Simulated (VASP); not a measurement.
# YCu (Pm-3m) in VASP: settings compared, part 3 of 6

VASP 6.6.1.

### 26 Equation of state, r2SCAN, 20.06 Å³/atom

Input file INCAR:

```
SYSTEM = YCu
PREC = Accurate ; ENCUT = 650
EDIFF = 1E-6 ; ISMEAR = 1
SIGMA = 0.15 ; LREAL = .FALSE.
LASPH = .TRUE. ; NELM = 100
ALGO = Normal ; ISIF = 2
LWAVE = .FALSE. ; LCHARG = .FALSE.
METAGGA = R2SCAN ; LMIXTAU = .TRUE.
ADDGRID = .FALSE.
```

Input file KPOINTS:

```
Automatic mesh
0
G
  4 4 4
  0 0 0
```

Input file POSCAR:

```
YCu
1.0
    3.4231825432      0.0000000000      0.0000000000
    0.0000000000      3.4231825432      0.0000000000
    0.0000000000      0.0000000000      3.4231825432
Y Cu
1 1
Direct
    0.0000000000      0.0000000000      0.0000000000
    0.5000000000      0.5000000000      0.5000000000
```

On the command line:

```
> cat potpaw_PBE.64/Y_sv/POTCAR potpaw_PBE.64/Cu/POTCAR > POTCAR
> mpirun -np 1 vasp_std > vasp.out
```

It took 51 s on 1 thread of Intel Xeon Platinum 8375C at 2.90GHz (Ice Lake), shared host; peak memory 0.18 GiB.

These settings aren't checked as converged: the numbers below hold their error.

Results:

```yaml
Free_energy: -31.5171 eV
Pressure: 1.5 GPa
Band_gap_on_the_k_mesh: none (metal or under the smearing width)
```

Caveat: the k mesh is coarse (spacing up to 0.46 Å⁻¹), so the values aren't converged; the PAW data sets were made with another functional, which shifts forces and pressure a little.

### 27 Equation of state, r2SCAN, 21.30 Å³/atom

INCAR is that of step 26.

KPOINTS is that of step 26.

Input file POSCAR:

```
YCu
1.0
    3.4923563831      0.0000000000      0.0000000000
    0.0000000000      3.4923563831      0.0000000000
    0.0000000000      0.0000000000      3.4923563831
Y Cu
1 1
Direct
    0.0000000000      0.0000000000      0.0000000000
    0.5000000000      0.5000000000      0.5000000000
```

Potentials or basis: VASP PAW PBE potentials, release 64 (Y_sv, Cu).

On the command line:

```
> cat potpaw_PBE.64/Y_sv/POTCAR potpaw_PBE.64/Cu/POTCAR > POTCAR
> mpirun -np 1 vasp_std > vasp.out
```

Run time: 48 s. Hardware: 1 thread of Intel Xeon Platinum 8375C at 2.90GHz (Ice Lake), shared host; peak memory 0.19 GiB.

The run converged, but some of its settings lie outside the range that counts as converged, so its numbers aren't taken as properties of the crystal.

What came out:

- Free energy: -31.5075 eV
- Pressure: -2.9 GPa
- Band gap on the k mesh: none (metal or under the smearing width)

Caveat: the k mesh is coarse (spacing up to 0.45 Å⁻¹), so the values aren't converged; the PAW data sets were made with another functional, which shifts forces and pressure a little.

### 28 Equation of state, r2SCAN, 20.06 Å³/atom

INCAR: that of step 27 with these lines changed.

```diff
@@ -1,3 +1,3 @@
 SYSTEM = YCu
-PREC = Accurate ; ENCUT = 650
+PREC = Accurate ; ENCUT = 460
 EDIFF = 1E-6 ; ISMEAR = 1
```

Input file KPOINTS:

```
Automatic mesh
0
G
  5 5 5
  0 0 0
```

Input file POSCAR:

```
YCu
1.0
    3.4231825432      0.0000000000      0.0000000000
    0.0000000000      3.4231825432      0.0000000000
    0.0000000000      0.0000000000      3.4231825432
Y Cu
1 1
Direct
    0.0000000000      0.0000000000      0.0000000000
    0.5000000000      0.5000000000      0.5000000000
```

On the command line:

```
> cat potpaw_PBE.64/Y_sv/POTCAR potpaw_PBE.64/Cu/POTCAR > POTCAR
> mpirun -np 1 vasp_std > vasp.out
```

Run time: 40 s. Hardware: 1 thread of Intel Xeon Platinum 8375C at 2.90GHz (Ice Lake), shared host; peak memory 0.15 GiB.

The run converged, but some of its settings lie outside the range that counts as converged, so its numbers aren't taken as properties of the crystal.

What came out:

| Item | Value |
| --- | --- |
| Free energy | -31.6167 eV |
| Pressure | 2.8 GPa |
| Band gap on the k mesh | none (metal or under the smearing width) |

Caveat: the k mesh is coarse (spacing up to 0.37 Å⁻¹), so the values aren't converged; the PAW data sets were made with another functional, which shifts forces and pressure a little.

### 29 Equation of state, r2SCAN, 21.30 Å³/atom

INCAR is that of step 28.

KPOINTS is that of step 28.

Input file POSCAR:

```
YCu
1.0
    3.4923563831      0.0000000000      0.0000000000
    0.0000000000      3.4923563831      0.0000000000
    0.0000000000      0.0000000000      3.4923563831
Y Cu
1 1
Direct
    0.0000000000      0.0000000000      0.0000000000
    0.5000000000      0.5000000000      0.5000000000
```

On the command line:

```
> cat potpaw_PBE.64/Y_sv/POTCAR potpaw_PBE.64/Cu/POTCAR > POTCAR
> mpirun -np 1 vasp_std > vasp.out
```

Wall time 33 s (1 thread of Intel Xeon Platinum 8375C at 2.90GHz (Ice Lake), shared host); peak memory 0.15 GiB.

The run converged, but some of its settings lie outside the range that counts as converged, so its numbers aren't taken as properties of the crystal.

Results:

```
Free energy            : -31.6260 eV
Pressure               : -1.9 GPa
Band gap on the k mesh : none (metal or under the smearing width)
```

Caveat: the PAW data sets were made with another functional, which shifts forces and pressure a little.

### 30 Equation of state, r2SCAN, 20.06 Å³/atom

INCAR: that of step 29 with these lines changed.

```diff
@@ -1,3 +1,3 @@
 SYSTEM = YCu
-PREC = Accurate ; ENCUT = 460
+PREC = Accurate ; ENCUT = 340
 EDIFF = 1E-6 ; ISMEAR = 1
```

Input file KPOINTS:

```
Automatic mesh
0
G
  6 6 6
  0 0 0
```

Input file POSCAR:

```
YCu
1.0
    3.4231825432      0.0000000000      0.0000000000
    0.0000000000      3.4231825432      0.0000000000
    0.0000000000      0.0000000000      3.4231825432
Y Cu
1 1
Direct
    0.0000000000      0.0000000000      0.0000000000
    0.5000000000      0.5000000000      0.5000000000
```

Potentials or basis: VASP PAW PBE potentials, release 64 (Y_sv, Cu).

On the command line:

```
> cat potpaw_PBE.64/Y_sv/POTCAR potpaw_PBE.64/Cu/POTCAR > POTCAR
> mpirun -np 1 vasp_std > vasp.out
```

Run time: 52 s. Hardware: 1 thread of Intel Xeon Platinum 8375C at 2.90GHz (Ice Lake), shared host; peak memory 0.15 GiB.

These settings aren't checked as converged: the numbers below hold their error.

Results:

```yaml
Free_energy: -31.5725 eV
Pressure: 3.2 GPa
Band_gap_on_the_k_mesh: none (metal or under the smearing width)
```

Caveat: the cutoff is under 1.25 times the usual one of these potentials, so pressure, stress and relaxed cells hold a basis-set (Pulay) error; the PAW data sets were made with another functional, which shifts forces and pressure a little.

### 31 Equation of state, r2SCAN, 21.30 Å³/atom

INCAR is that of step 30.

KPOINTS is that of step 30.

Input file POSCAR:

```
YCu
1.0
    3.4923563831      0.0000000000      0.0000000000
    0.0000000000      3.4923563831      0.0000000000
    0.0000000000      0.0000000000      3.4923563831
Y Cu
1 1
Direct
    0.0000000000      0.0000000000      0.0000000000
    0.5000000000      0.5000000000      0.5000000000
```

On the command line:

```
> cat potpaw_PBE.64/Y_sv/POTCAR potpaw_PBE.64/Cu/POTCAR > POTCAR
> mpirun -np 1 vasp_std > vasp.out
```

Run time: 48 s. Hardware: 1 thread of Intel Xeon Platinum 8375C at 2.90GHz (Ice Lake), shared host; peak memory 0.15 GiB.

These settings aren't checked as converged: the numbers below hold their error.

What came out:

```
Free energy            : -31.5847 eV
Pressure               : -1.6 GPa
Band gap on the k mesh : none (metal or under the smearing width)
```

Caveat: the cutoff is under 1.25 times the usual one of these potentials, so pressure, stress and relaxed cells hold a basis-set (Pulay) error; the PAW data sets were made with another functional, which shifts forces and pressure a little.

### 32 Equation of state, r2SCAN, 20.06 Å³/atom

INCAR: that of step 31 with these lines changed.

```diff
@@ -1,3 +1,3 @@
 SYSTEM = YCu
-PREC = Accurate ; ENCUT = 340
+PREC = Accurate ; ENCUT = 520
 EDIFF = 1E-6 ; ISMEAR = 1
```

Input file KPOINTS:

```
Automatic mesh
0
G
  5 5 5
  0 0 0
```

Input file POSCAR:

```
YCu
1.0
    3.4231825432      0.0000000000      0.0000000000
    0.0000000000      3.4231825432      0.0000000000
    0.0000000000      0.0000000000      3.4231825432
Y Cu
1 1
Direct
    0.0000000000      0.0000000000      0.0000000000
    0.5000000000      0.5000000000      0.5000000000
```

On the command line:

```
> cat potpaw_PBE.64/Y_sv/POTCAR potpaw_PBE.64/Cu/POTCAR > POTCAR
> mpirun -np 1 vasp_std > vasp.out
```

It took 52 s on 1 thread of Intel Xeon Platinum 8375C at 2.90GHz (Ice Lake), shared host; peak memory 0.18 GiB.

The run converged, but some of its settings lie outside the range that counts as converged, so its numbers aren't taken as properties of the crystal.

Results:

| Item | Value |
| --- | --- |
| Free energy | -31.6182 eV |
| Pressure | 3.0 GPa |
| Band gap on the k mesh | none (metal or under the smearing width) |

Caveat: the k mesh is coarse (spacing up to 0.37 Å⁻¹), so the values aren't converged; the PAW data sets were made with another functional, which shifts forces and pressure a little.

### 33 Equation of state, r2SCAN, 21.30 Å³/atom

INCAR is that of step 32.

KPOINTS is that of step 32.

Input file POSCAR:

```
YCu
1.0
    3.4923563831      0.0000000000      0.0000000000
    0.0000000000      3.4923563831      0.0000000000
    0.0000000000      0.0000000000      3.4923563831
Y Cu
1 1
Direct
    0.0000000000      0.0000000000      0.0000000000
    0.5000000000      0.5000000000      0.5000000000
```

Potentials or basis: VASP PAW PBE potentials, release 64 (Y_sv, Cu).

On the command line:

```
> cat potpaw_PBE.64/Y_sv/POTCAR potpaw_PBE.64/Cu/POTCAR > POTCAR
> mpirun -np 1 vasp_std > vasp.out
```

It took 52 s on 1 thread of Intel Xeon Platinum 8375C at 2.90GHz (Ice Lake), shared host; peak memory 0.18 GiB.

The run converged, but some of its settings lie outside the range that counts as converged, so its numbers aren't taken as properties of the crystal.

What came out:

```yaml
Free_energy: -31.6277 eV
Pressure: -1.7 GPa
Band_gap_on_the_k_mesh: none (metal or under the smearing width)
```

Caveat: the PAW data sets were made with another functional, which shifts forces and pressure a little.

### 34 Equation of state, r2SCAN, 20.06 Å³/atom

INCAR: that of step 33 with these lines changed.

```diff
@@ -1,3 +1,3 @@
 SYSTEM = YCu
-PREC = Accurate ; ENCUT = 520
+PREC = Accurate ; ENCUT = 650
 EDIFF = 1E-6 ; ISMEAR = 1
```

KPOINTS is that of step 33.

Input file POSCAR:

```
YCu
1.0
    3.4231825432      0.0000000000      0.0000000000
    0.0000000000      3.4231825432      0.0000000000
    0.0000000000      0.0000000000      3.4231825432
Y Cu
1 1
Direct
    0.0000000000      0.0000000000      0.0000000000
    0.5000000000      0.5000000000      0.5000000000
```

On the command line:

```
> cat potpaw_PBE.64/Y_sv/POTCAR potpaw_PBE.64/Cu/POTCAR > POTCAR
> mpirun -np 1 vasp_std > vasp.out
```

Run time: 71 s. Hardware: 1 thread of Intel Xeon Platinum 8375C at 2.90GHz (Ice Lake), shared host; peak memory 0.17 GiB.

The run converged, but some of its settings lie outside the range that counts as converged, so its numbers aren't taken as properties of the crystal.

What came out:

```yaml
Free_energy: -31.6195 eV
Pressure: 2.9 GPa
Band_gap_on_the_k_mesh: none (metal or under the smearing width)
```

Caveat: the k mesh is coarse (spacing up to 0.37 Å⁻¹), so the values aren't converged; the PAW data sets were made with another functional, which shifts forces and pressure a little.

### 35 Equation of state, r2SCAN, 21.30 Å³/atom

INCAR is that of step 34.

KPOINTS is that of step 34.

Input file POSCAR:

```
YCu
1.0
    3.4923563831      0.0000000000      0.0000000000
    0.0000000000      3.4923563831      0.0000000000
    0.0000000000      0.0000000000      3.4923563831
Y Cu
1 1
Direct
    0.0000000000      0.0000000000      0.0000000000
    0.5000000000      0.5000000000      0.5000000000
```

On the command line:

```
> cat potpaw_PBE.64/Y_sv/POTCAR potpaw_PBE.64/Cu/POTCAR > POTCAR
> mpirun -np 1 vasp_std > vasp.out
```

It took 56 s on 1 thread of Intel Xeon Platinum 8375C at 2.90GHz (Ice Lake), shared host; peak memory 0.19 GiB.

These settings aren't checked as converged: the numbers below hold their error.

What came out:

```
Free energy            : -31.6291 eV
Pressure               : -1.7 GPa
Band gap on the k mesh : none (metal or under the smearing width)
```

Caveat: the PAW data sets were made with another functional, which shifts forces and pressure a little.

### 36 Equation of state, r2SCAN, 20.06 Å³/atom

INCAR: that of step 35 with these lines changed.

```diff
@@ -1,3 +1,3 @@
 SYSTEM = YCu
-PREC = Accurate ; ENCUT = 650
+PREC = Accurate ; ENCUT = 460
 EDIFF = 1E-6 ; ISMEAR = 1
```

Input file KPOINTS:

```
Automatic mesh
0
G
  6 6 6
  0 0 0
```

Input file POSCAR:

```
YCu
1.0
    3.4231825432      0.0000000000      0.0000000000
    0.0000000000      3.4231825432      0.0000000000
    0.0000000000      0.0000000000      3.4231825432
Y Cu
1 1
Direct
    0.0000000000      0.0000000000      0.0000000000
    0.5000000000      0.5000000000      0.5000000000
```

Potentials or basis: VASP PAW PBE potentials, release 64 (Y_sv, Cu).

On the command line:

```
> cat potpaw_PBE.64/Y_sv/POTCAR potpaw_PBE.64/Cu/POTCAR > POTCAR
> mpirun -np 1 vasp_std > vasp.out
```

It took 54 s on 1 thread of Intel Xeon Platinum 8375C at 2.90GHz (Ice Lake), shared host; peak memory 0.16 GiB.

These settings aren't checked as converged: the numbers below hold their error.

What came out:

- Free energy: -31.5677 eV
- Pressure: 3.1 GPa
- Band gap on the k mesh: none (metal or under the smearing width)

Caveat: the PAW data sets were made with another functional, which shifts forces and pressure a little.

### 37 Equation of state, r2SCAN, 21.30 Å³/atom

INCAR is that of step 36.

KPOINTS is that of step 36.

Input file POSCAR:

```
YCu
1.0
    3.4923563831      0.0000000000      0.0000000000
    0.0000000000      3.4923563831      0.0000000000
    0.0000000000      0.0000000000      3.4923563831
Y Cu
1 1
Direct
    0.0000000000      0.0000000000      0.0000000000
    0.5000000000      0.5000000000      0.5000000000
```

On the command line:

```
> cat potpaw_PBE.64/Y_sv/POTCAR potpaw_PBE.64/Cu/POTCAR > POTCAR
> mpirun -np 1 vasp_std > vasp.out
```

Run time: 48 s. Hardware: 1 thread of Intel Xeon Platinum 8375C at 2.90GHz (Ice Lake), shared host; peak memory 0.15 GiB.

These settings aren't checked as converged: the numbers below hold their error.

Results:

```yaml
Free_energy: -31.5805 eV
Pressure: -1.7 GPa
Band_gap_on_the_k_mesh: none (metal or under the smearing width)
```

Caveat: the PAW data sets were made with another functional, which shifts forces and pressure a little.

### 38 Equation of state, r2SCAN, 20.06 Å³/atom

INCAR: that of step 37 with these lines changed.

```diff
@@ -3,3 +3,3 @@
 EDIFF = 1E-6 ; ISMEAR = 1
-SIGMA = 0.15 ; LREAL = .FALSE.
+SIGMA = 0.4 ; LREAL = .FALSE.
 LASPH = .TRUE. ; NELM = 100
```

KPOINTS is that of step 37.

Input file POSCAR:

```
YCu
1.0
    3.4231825432      0.0000000000      0.0000000000
    0.0000000000      3.4231825432      0.0000000000
    0.0000000000      0.0000000000      3.4231825432
Y Cu
1 1
Direct
    0.0000000000      0.0000000000      0.0000000000
    0.5000000000      0.5000000000      0.5000000000
```

On the command line:

```
> cat potpaw_PBE.64/Y_sv/POTCAR potpaw_PBE.64/Cu/POTCAR > POTCAR
> mpirun -np 1 vasp_std > vasp.out
```

Wall time 45 s (1 thread of Intel Xeon Platinum 8375C at 2.90GHz (Ice Lake), shared host); peak memory 0.16 GiB.

The run converged, but some of its settings lie outside the range that counts as converged, so its numbers aren't taken as properties of the crystal.

What came out:

- Free energy: -31.5594 eV
- Pressure: 3.0 GPa
- Band gap on the k mesh: none (metal or under the smearing width)

Caveat: the PAW data sets were made with another functional, which shifts forces and pressure a little.

### 39 Equation of state, r2SCAN, 21.30 Å³/atom

INCAR is that of step 38.

KPOINTS is that of step 38.

Input file POSCAR:

```
YCu
1.0
    3.4923563831      0.0000000000      0.0000000000
    0.0000000000      3.4923563831      0.0000000000
    0.0000000000      0.0000000000      3.4923563831
Y Cu
1 1
Direct
    0.0000000000      0.0000000000      0.0000000000
    0.5000000000      0.5000000000      0.5000000000
```

Potentials or basis: VASP PAW PBE potentials, release 64 (Y_sv, Cu).

On the command line:

```
> cat potpaw_PBE.64/Y_sv/POTCAR potpaw_PBE.64/Cu/POTCAR > POTCAR
> mpirun -np 1 vasp_std > vasp.out
```

Wall time 38 s (1 thread of Intel Xeon Platinum 8375C at 2.90GHz (Ice Lake), shared host); peak memory 0.16 GiB.

The run converged, but some of its settings lie outside the range that counts as converged, so its numbers aren't taken as properties of the crystal.

What came out:

| Quantity | Value |
| --- | --- |
| Free energy | -31.5710 eV |
| Pressure | -1.8 GPa |
| Band gap on the k mesh | none (metal or under the smearing width) |

Caveat: the PAW data sets were made with another functional, which shifts forces and pressure a little.

### 40 Equation of state, r2SCAN, 20.06 Å³/atom

INCAR: that of step 39 with these lines changed.

```diff
@@ -3,3 +3,3 @@
 EDIFF = 1E-6 ; ISMEAR = 1
-SIGMA = 0.4 ; LREAL = .FALSE.
+SIGMA = 0.2 ; LREAL = .FALSE.
 LASPH = .TRUE. ; NELM = 100
```

KPOINTS is that of step 39.

Input file POSCAR:

```
YCu
1.0
    3.4231825432      0.0000000000      0.0000000000
    0.0000000000      3.4231825432      0.0000000000
    0.0000000000      0.0000000000      3.4231825432
Y Cu
1 1
Direct
    0.0000000000      0.0000000000      0.0000000000
    0.5000000000      0.5000000000      0.5000000000
```

On the command line:

```
> cat potpaw_PBE.64/Y_sv/POTCAR potpaw_PBE.64/Cu/POTCAR > POTCAR
> mpirun -np 1 vasp_std > vasp.out
```

Wall time 63 s (1 thread of Intel Xeon Platinum 8375C at 2.90GHz (Ice Lake), shared host); peak memory 0.16 GiB.

The run converged, but some of its settings lie outside the range that counts as converged, so its numbers aren't taken as properties of the crystal.

What came out:

```yaml
Free_energy: -31.5666 eV
Pressure: 2.9 GPa
Band_gap_on_the_k_mesh: none (metal or under the smearing width)
```

Caveat: the PAW data sets were made with another functional, which shifts forces and pressure a little.

### 41 Equation of state, r2SCAN, 21.30 Å³/atom

INCAR is that of step 40.

KPOINTS is that of step 40.

Input file POSCAR:

```
YCu
1.0
    3.4923563831      0.0000000000      0.0000000000
    0.0000000000      3.4923563831      0.0000000000
    0.0000000000      0.0000000000      3.4923563831
Y Cu
1 1
Direct
    0.0000000000      0.0000000000      0.0000000000
    0.5000000000      0.5000000000      0.5000000000
```

On the command line:

```
> cat potpaw_PBE.64/Y_sv/POTCAR potpaw_PBE.64/Cu/POTCAR > POTCAR
> mpirun -np 1 vasp_std > vasp.out
```

Wall time 35 s (1 thread of Intel Xeon Platinum 8375C at 2.90GHz (Ice Lake), shared host); peak memory 0.16 GiB.

These settings aren't checked as converged: the numbers below hold their error.

What came out:

```yaml
Free_energy: -31.5792 eV
Pressure: -1.7 GPa
Band_gap_on_the_k_mesh: none (metal or under the smearing width)
```

Caveat: the PAW data sets were made with another functional, which shifts forces and pressure a little.

### 42 Equation of state, r2SCAN, 20.06 Å³/atom

INCAR: that of step 41 with these lines changed.

```diff
@@ -3,3 +3,3 @@
 EDIFF = 1E-6 ; ISMEAR = 1
-SIGMA = 0.2 ; LREAL = .FALSE.
+SIGMA = 0.1 ; LREAL = .FALSE.
 LASPH = .TRUE. ; NELM = 100
```

KPOINTS is that of step 41.

Input file POSCAR:

```
YCu
1.0
    3.4231825432      0.0000000000      0.0000000000
    0.0000000000      3.4231825432      0.0000000000
    0.0000000000      0.0000000000      3.4231825432
Y Cu
1 1
Direct
    0.0000000000      0.0000000000      0.0000000000
    0.5000000000      0.5000000000      0.5000000000
```

Potentials or basis: VASP PAW PBE potentials, release 64 (Y_sv, Cu).

On the command line:

```
> cat potpaw_PBE.64/Y_sv/POTCAR potpaw_PBE.64/Cu/POTCAR > POTCAR
> mpirun -np 1 vasp_std > vasp.out
```

It took 38 s on 1 thread of Intel Xeon Platinum 8375C at 2.90GHz (Ice Lake), shared host; peak memory 0.16 GiB.

The run converged, but some of its settings lie outside the range that counts as converged, so its numbers aren't taken as properties of the crystal.

Results:

* Free energy: -31.5680 eV
* Pressure: 3.1 GPa
* Band gap on the k mesh: none (metal or under the smearing width)

Caveat: the PAW data sets were made with another functional, which shifts forces and pressure a little.

### 43 Equation of state, r2SCAN, 21.30 Å³/atom

INCAR is that of step 42.

KPOINTS is that of step 42.

Input file POSCAR:

```
YCu
1.0
    3.4923563831      0.0000000000      0.0000000000
    0.0000000000      3.4923563831      0.0000000000
    0.0000000000      0.0000000000      3.4923563831
Y Cu
1 1
Direct
    0.0000000000      0.0000000000      0.0000000000
    0.5000000000      0.5000000000      0.5000000000
```

On the command line:

```
> cat potpaw_PBE.64/Y_sv/POTCAR potpaw_PBE.64/Cu/POTCAR > POTCAR
> mpirun -np 1 vasp_std > vasp.out
```

It took 49 s on 1 thread of Intel Xeon Platinum 8375C at 2.90GHz (Ice Lake), shared host; peak memory 0.16 GiB.

These settings aren't checked as converged: the numbers below hold their error.

Results:

```yaml
Free_energy: -31.5806 eV
Pressure: -1.7 GPa
Band_gap_on_the_k_mesh: none (metal or under the smearing width)
```

Caveat: the PAW data sets were made with another functional, which shifts forces and pressure a little.

(Continued in part 4 of 6.)
